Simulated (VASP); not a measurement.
# MgCdS2 (P4/mmm) in VASP: single point with PBEsol

Aim: the single point of MgCdS2 with PBEsol.

All numbers are computed with VASP 6.6.1; they aren't measurements. Logs are shortened: lines on timing, memory, paths and dates and some standing lists are left out, and cuts for length are marked.

## (1) The cell of the first run

It takes space group P4/mmm (No. 123, tetragonal). The conventional cell has a = 3.808 Å, b = 3.808 Å, c = 5.386 Å, α = 90.00°, β = 90.00°, γ = 90.00°. Within 3.6 Å of Mg (site symmetry 4/mmm) lie 6 S at 2.69 Å. Cd (site symmetry 4/mmm) has 6 S at 2.69 Å within 3.6 Å. Within 3.6 Å of S (site symmetry 4/mmm) lie 4 Mg at 2.69 Å and 2 Cd at 2.69 Å. S (site symmetry 4/mmm) has 4 Cd at 2.69 Å and 2 Mg at 2.69 Å within 3.6 Å.

## (2) Single point, PBEsol

INCAR

```
PREC = Accurate
ENCUT = 520
EDIFF = 1E-7
ISMEAR = -1
SIGMA = 0.01
LREAL = F
LASPH = T
NELM = 60
ALGO = Normal
ISIF = 2
LWAVE = F
LCHARG = F
GGA = PS
NBANDS = 21
```

KPOINTS

```
Automatic mesh
0
Gamma
  4 4 3
```

POSCAR

```
MgCdS2
1.0
    3.8076760000      0.0000000000      0.0000000000
    0.0000000000      3.8076760000      0.0000000000
    0.0000000000      0.0000000000      5.3857040000
Mg Cd S
1 1 2
Direct
    0.5000000000      0.5000000000      0.5000000000
    0.0000000000      0.0000000000      0.0000000000
    0.0000000000      0.0000000000      0.5000000000
    0.5000000000      0.5000000000      0.0000000000
```

Potentials or basis: VASP PAW PBE potentials, release 64 (Mg, Cd, S).

Launch:

```console
$ cat potpaw_PBE.64/Mg/POTCAR potpaw_PBE.64/Cd/POTCAR potpaw_PBE.64/S/POTCAR > POTCAR
$ mpirun -np 1 vasp_std > vasp.out
```

OUTCAR:

```text
PREC = Accurate
   ENCUT = 520
   EDIFF = 1E-7
   ISMEAR = -1
   LREAL = F
   LASPH = T
   NELM = 60
   ISIF = 2
   GGA = PS

 ion  position               nearest neighbor table
   1  0.500  0.500  0.500-   3 2.69   3 2.69   3 2.69   3 2.69   4 2.69   4 2.69
   2  0.000  0.000  0.000-   4 2.69   4 2.69   4 2.69   4 2.69   3 2.69   3 2.69
   3  0.000  0.000  0.500-   1 2.69   1 2.69   1 2.69   1 2.69   2 2.69   2 2.69
   4  0.500  0.500  0.000-   2 2.69   2 2.69   2 2.69   2 2.69   1 2.69   1 2.69

  LATTYP: Found a simple tetragonal cell.
 ALAT       =     3.8076760000
 C/A-ratio  =     1.4144333709

  Lattice vectors:

 A1 = (   3.8076760000,   0.0000000000,   0.0000000000)
 A2 = (   0.0000000000,   3.8076760000,   0.0000000000)
 A3 = (   0.0000000000,   0.0000000000,   5.3857040000)

Analysis of symmetry for initial positions (statically):
=====================================================================
 Subroutine PRICEL returns:
 Original cell was already a primitive cell.

 Routine SETGRP: Setting up the symmetry group for a
 simple tetragonal supercell.

 Subroutine GETGRP returns: Found 16 space group operations
 (whereof 16 operations were pure point group operations)
 out of a pool of 16 trial point group operations.

The static configuration has the point symmetry D_4h.

Analysis of symmetry for dynamics (positions and initial velocities):
=====================================================================
 Subroutine PRICEL returns:
 Original cell was already a primitive cell.

 Routine SETGRP: Setting up the symmetry group for a
 simple tetragonal supercell.

 Subroutine GETGRP returns: Found 16 space group operations
 (whereof 16 operations were pure point group operations)
 out of a pool of 16 trial point group operations.

The dynamic configuration has the point symmetry D_4h.

 Subroutine INISYM returns: Found 16 space group operations
 (whereof 16 operations are pure point group operations),
 and found     1 'primitive' translations

----------------------------------------------------------------------------------------

                                     Primitive cell

  volume of cell :      78.0841

  direct lattice vectors                    reciprocal lattice vectors
     3.807676000  0.000000000  0.000000000     0.262627387  0.000000000  0.000000000
     0.000000000  3.807676000  0.000000000     0.000000000  0.262627387  0.000000000
     0.000000000  0.000000000  5.385704000     0.000000000  0.000000000  0.185676747

  length of vectors
     3.807676000  3.807676000  5.385704000     0.262627387  0.262627387  0.185676747

  position of ions in fractional coordinates (direct lattice)
     0.500000000  0.500000000  0.500000000
     0.000000000  0.000000000  0.000000000
     0.000000000  0.000000000  0.500000000
     0.500000000  0.500000000  0.000000000

  ion indices of the primitive-cell ions
   primitive index   ion index
                 1           1
                 2           2
                 3           3
                 4           4

----------------------------------------------------------------------------------------

 KPOINTS: Automatic mesh

Automatic generation of k-mesh.
 Grid dimensions read from file:
 generate k-points for:    4    4    3

 Generating k-lattice:

  Cartesian coordinates                     Fractional coordinates (reciprocal lattice)
     0.065656847  0.000000000  0.000000000     0.250000000  0.000000000  0.000000000
     0.000000000  0.065656847  0.000000000     0.000000000  0.250000000  0.000000000
     0.000000000  0.000000000  0.061892249     0.000000000  0.000000000  0.333333333

  Length of vectors
     0.065656847  0.065656847  0.061892249

  Shift w.r.t. Gamma in fractional coordinates (k-lattice)
     0.000000000  0.000000000  0.000000000

 Subroutine IBZKPT returns following result:
 ===========================================

 Found     12 irreducible k-points:

 Following reciprocal coordinates:
            Coordinates               Weight
  0.000000  0.000000  0.000000      1.000000
  0.250000  0.000000  0.000000      4.000000
  0.500000  0.000000  0.000000      2.000000
  0.250000  0.250000  0.000000      4.000000
  0.500000  0.250000  0.000000      4.000000
  0.500000  0.500000  0.000000      1.000000
  0.000000  0.000000  0.333333      2.000000
  0.250000  0.000000  0.333333      8.000000
  0.500000  0.000000  0.333333      4.000000
  0.250000  0.250000  0.333333      8.000000
  0.500000  0.250000  0.333333      8.000000
  0.500000  0.500000  0.333333      2.000000
   k-points           NKPTS =     12   k-points in BZ     NKDIM =     12   number of bands    NBANDS=     21
   number of dos      NEDOS =    301   number of ions     NIONS =      4
   total plane-waves  NPLWV =  31360
   dimension x,y,z NGX =    28 NGY =   28 NGZ =   40
   dimension x,y,z NGXF=    56 NGYF=   56 NGZF=   80
   ions per type =               1   1   2
   NGX,Y,Z   is equivalent  to a cutoff of  12.23, 12.23, 12.35 a.u.
   NGXF,Y,Z  is equivalent  to a cutoff of  24.45, 24.45, 24.69 a.u.
 SYSTEM =  unknown system
   PREC   = accura    normal or accurate (medium, high low for compatibility)
   ISTART =      0    job   : 0-new  1-cont  2-samecut
   ICHARG =      2    charge: 1-file 2-atom 10-const
   ISPIN  =      1    spin polarized calculation?
   LNONCOLLINEAR =      F non collinear calculations
   LSORBIT =      F    spin-orbit coupling
   LASPH  =      T    aspherical Exc in radial PAW
   ENCUT  =  520.0 eV  38.22 Ry    6.18 a.u.   7.08  7.08 10.01*2*pi/ulx,y,z
   NELM   =     60;   NELMIN=  2; NELMDL= -5     # of ELM steps
   EDIFF  = 0.1E-06   stopping-criterion for ELM
   LREAL  =      F    real-space projection
   EDIFFG = 0.1E-05   stopping-criterion for IOM
   NSW    =      0    number of steps for IOM
   IBRION =     -1    ionic relax: 0-MD 1-quasi-New 2-CG
   NFREE  =      0    steps in history (QN), initial steepest desc. (CG)
   ISIF   =      2    stress and relaxation
   ISYM   =      2    0-nonsym 1-usesym 2-fastsym
   POTIM  = 0.5000    time-step for ionic-motion
   TEBEG  =    0.0;   TEEND  =   0.0 temperature during run
   PSTRESS=    0.0 pullay stress
   NELECT =      26.0000    total number of electrons
   NUPDOWN=      -1.0000    fix difference up-down
   EMIN   =  10.00;   EMAX   =-10.00  energy-range for DOS
   EFERMI =   0.00;   METHOD = LEGACY
   ISMEAR =    -1;   SIGMA  =   0.01  broadening in eV -4-tet -1-fermi 0-gaus
   EFERMI_NEDOS =   21; number of points for ismear=-14 and -15
   IALGO  =     38    algorithm
   IMIX   =      4    mixing-type and parameters
     AMIX     =   0.40;   BMIX     =  1.00
     AMIX_MAG =   1.60;   BMIX_MAG =  1.00
  volume/ion in A,a.u.               =      19.52       131.73
  Fermi-wavevector in a.u.,A,eV,Ry     =   1.134693  2.144259 17.517892  1.287529
  Thomas-Fermi vector in A             =   2.271397
   LORBIT       =      0    0 simple, 1 ext, 2 COOP (PROOUT), +10 PAW based schemes
   GGA     = PS    functional components
   LHFCALC =     F    Hartree Fock is set to
   AEXX    =    0.0000 exact exchange contribution
   IVDW    =     0    specifies the selected vdW correction
   LEPSILON=     F    determine dielectric tensor
   LRPA    =     F    only Hartree local field effects (RPA)
 non-spin polarized calculation
  energy-cutoff  :      520.00
  volume of cell :       78.08
 maximum number of plane-waves:      2128
   NGX = 15   NGY = 15   NGZ = 21

 number of electron      25.9999986 magnetization

 Free energy of the ion-electron system (eV)
  ---------------------------------------------------
  ext. energy  EPLUGINS =         0.00000000
  ---------------------------------------------------
  free energy    TOTEN  =       -15.54928947 eV

  energy without entropy =      -15.54928611  energy(sigma->0) =      -15.54928779

 E-fermi :   3.3845     XC(G=0): -10.1251

 val. band max:        3.2927023015   @ k =   0.5000   0.0000   0.3333
 cond. band min:       3.4621862869   @ k =   0.5000   0.5000   0.0000
 fundamental gap:      0.1694839855
 Fermi energy:         3.3845166392

 k-point     1 :       0.0000    0.0000    0.0000
  band No.  band energies     occupation
      1      -9.5963      2.00000
      2      -8.4272      2.00000
      3      -4.4784      2.00000
      4      -4.3180      2.00000
      5      -4.2258      2.00000
      6      -4.2258      2.00000
[... 13 lines left out ...]
     20      13.5300      0.00000
     21      13.6688      0.00000

 k-point     2 :       0.2500    0.0000    0.0000
  band No.  band energies     occupation
      1      -9.2398      2.00000
      2      -8.3418      2.00000
      3      -4.5015      2.00000
      4      -4.4562      2.00000
      5      -4.3272      2.00000
      6      -4.2171      2.00000
[... 13 lines left out ...]
     20      11.9688      0.00000
     21      12.1682      0.00000

 k-point     3 :       0.5000    0.0000    0.0000
  band No.  band energies     occupation
      1      -8.6011      2.00000
      2      -8.4799      2.00000
      3      -4.6652      2.00000
      4      -4.6358      2.00000
      5      -4.4165      2.00000
      6      -4.2084      2.00000
[... 13 lines left out ...]
     20      10.3463      0.00000
     21      10.7576      0.00000

 k-point     4 :       0.2500    0.2500    0.0000
  band No.  band energies     occupation
      1      -8.9739      2.00000
      2      -8.3113      2.00000
      3      -4.5576      2.00000
      4      -4.3223      2.00000
      5      -4.3197      2.00000
      6      -4.2764      2.00000
[... 13 lines left out ...]
     20      10.6788      0.00000
     21      12.5952      0.00000

 k-point     5 :       0.5000    0.2500    0.0000
  band No.  band energies     occupation
      1      -8.5240      2.00000
      2      -8.4464      2.00000
      3      -4.3726      2.00000
      4      -4.3583      2.00000
      5      -4.2696      2.00000
      6      -4.2022      2.00000
[... 13 lines left out ...]
     20      12.6875      0.00000
     21      12.9021      0.00000

 k-point     6 :       0.5000    0.5000    0.0000
  band No.  band energies     occupation
      1      -8.5660      2.00000
      2      -8.2780      2.00000
      3      -4.3281      2.00000
      4      -4.3281      2.00000
      5      -4.0618      2.00000
      6      -3.9855      2.00000
[... 13 lines left out ...]
     20      14.8846      0.00000
     21      14.9405      0.00000

 k-point     7 :       0.0000    0.0000    0.3333
  band No.  band energies     occupation
      1      -9.3037      2.00000
      2      -8.6560      2.00000
      3      -4.4771      2.00000
      4      -4.4089      2.00000
      5      -4.3177      2.00000
      6      -4.2443      2.00000
[... 13 lines left out ...]
     20      11.9102      0.00000
     21      11.9102      0.00000

 k-point     8 :       0.2500    0.0000    0.3333
  band No.  band energies     occupation
      1      -8.9773      2.00000
      2      -8.4860      2.00000
      3      -4.5129      2.00000
      4      -4.5007      2.00000
      5      -4.3901      2.00000
      6      -4.3377      2.00000
[... 13 lines left out ...]
     20      10.8971      0.00000
     21      11.1574      0.00000

 k-point     9 :       0.5000    0.0000    0.3333
  band No.  band energies     occupation
      1      -8.4408      2.00000
      2      -8.4372      2.00000
      3      -4.6953      2.00000
      4      -4.6644      2.00000
      5      -4.4981      2.00000
      6      -4.2774      2.00000
[... 13 lines left out ...]
     20      11.1218      0.00000
     21      11.8887      0.00000

 k-point    10 :       0.2500    0.2500    0.3333
  band No.  band energies     occupation
      1      -8.7600      2.00000
      2      -8.3721      2.00000
      3      -4.6157      2.00000
      4      -4.3590      2.00000
      5      -4.3209      2.00000
      6      -4.3045      2.00000
[... 13 lines left out ...]
     20      10.9059      0.00000
     21      11.1774      0.00000

 k-point    11 :       0.5000    0.2500    0.3333
  band No.  band energies     occupation
      1      -8.4951      2.00000
      2      -8.2801      2.00000
      3      -4.5223      2.00000
      4      -4.4355      2.00000
      5      -4.2938      2.00000
      6      -4.2000      2.00000
[... 13 lines left out ...]
     20      11.3029      0.00000
     21      11.5491      0.00000

 k-point    12 :       0.5000    0.5000    0.3333
  band No.  band energies     occupation
      1      -8.5457      2.00000
      2      -8.1071      2.00000
      3      -4.4089      2.00000
      4      -4.3713      2.00000
      5      -4.3713      2.00000
      6      -4.0617      2.00000
[... 13 lines left out ...]
     20      12.0865      0.00000
     21      12.0865      0.00000

------------------------ aborting loop because EDIFF is reached ----------------------------------------

  FORCE on cell =-STRESS in cart. coord.  units (eV):
  Direction    XX          YY          ZZ          XY          YZ          ZX
  --------------------------------------------------------------------------------------
  -------------------------------------------------------------------------------------
  Total       -1.3134468     -1.3134468     -1.5711021      0.0000000      0.0000000      0.0000000
  in kB      -26.9501141    -26.9501141    -32.2368446      0.0000000      0.0000000      0.0000000
  external PRESSURE =     -28.7123576 kB  Pullay stress =       0.0000000 kB

 VOLUME and BASIS-vectors are now :
 -----------------------------------------------------------------------------
  energy-cutoff  :      520.00
  volume of cell :       78.08
      direct lattice vectors                 reciprocal lattice vectors
     3.807676000  0.000000000  0.000000000     0.262627387  0.000000000  0.000000000
     0.000000000  3.807676000  0.000000000     0.000000000  0.262627387  0.000000000
     0.000000000  0.000000000  5.385704000     0.000000000  0.000000000  0.185676747

 POSITION                                       TOTAL-FORCE (eV/Angst)
 -----------------------------------------------------------------------------------
      1.90384      1.90384      2.69285         0.000000      0.000000      0.000000
      0.00000      0.00000      0.00000         0.000000      0.000000      0.000000
      0.00000      0.00000      2.69285         0.000000      0.000000      0.000000
      1.90384      1.90384      0.00000         0.000000      0.000000      0.000000
 -----------------------------------------------------------------------------------
    total drift:                               -0.000000      0.000000     -0.000000

  FREE ENERGIE OF THE ION-ELECTRON SYSTEM (eV)
  ---------------------------------------------------
  free  energy   TOTEN  =       -15.5492894662 eV

  energy  without entropy=      -15.5492861100  energy(sigma->0) =      -15.54928779
```

It took 20 s on 1 thread of Intel Xeon Platinum 8259CL at 2.50GHz (Skylake/Cascade Lake), shared host; peak memory 0.18 GiB.

What came out:

```
Free energy            : -15.5493 eV
Pressure               : -2.9 GPa
Band gap on the k mesh : 0.17 eV (least direct gap 1.24 eV)
```

Stress tensor (GPa, compression positive):
```
-2.70  0.00  0.00
 0.00 -2.70  0.00
 0.00  0.00 -3.22
```

Caveat: the PAW data sets were made with another functional, which shifts forces and pressure a little; an odd mesh through Γ misses points on the zone boundary, where band edges can lie.
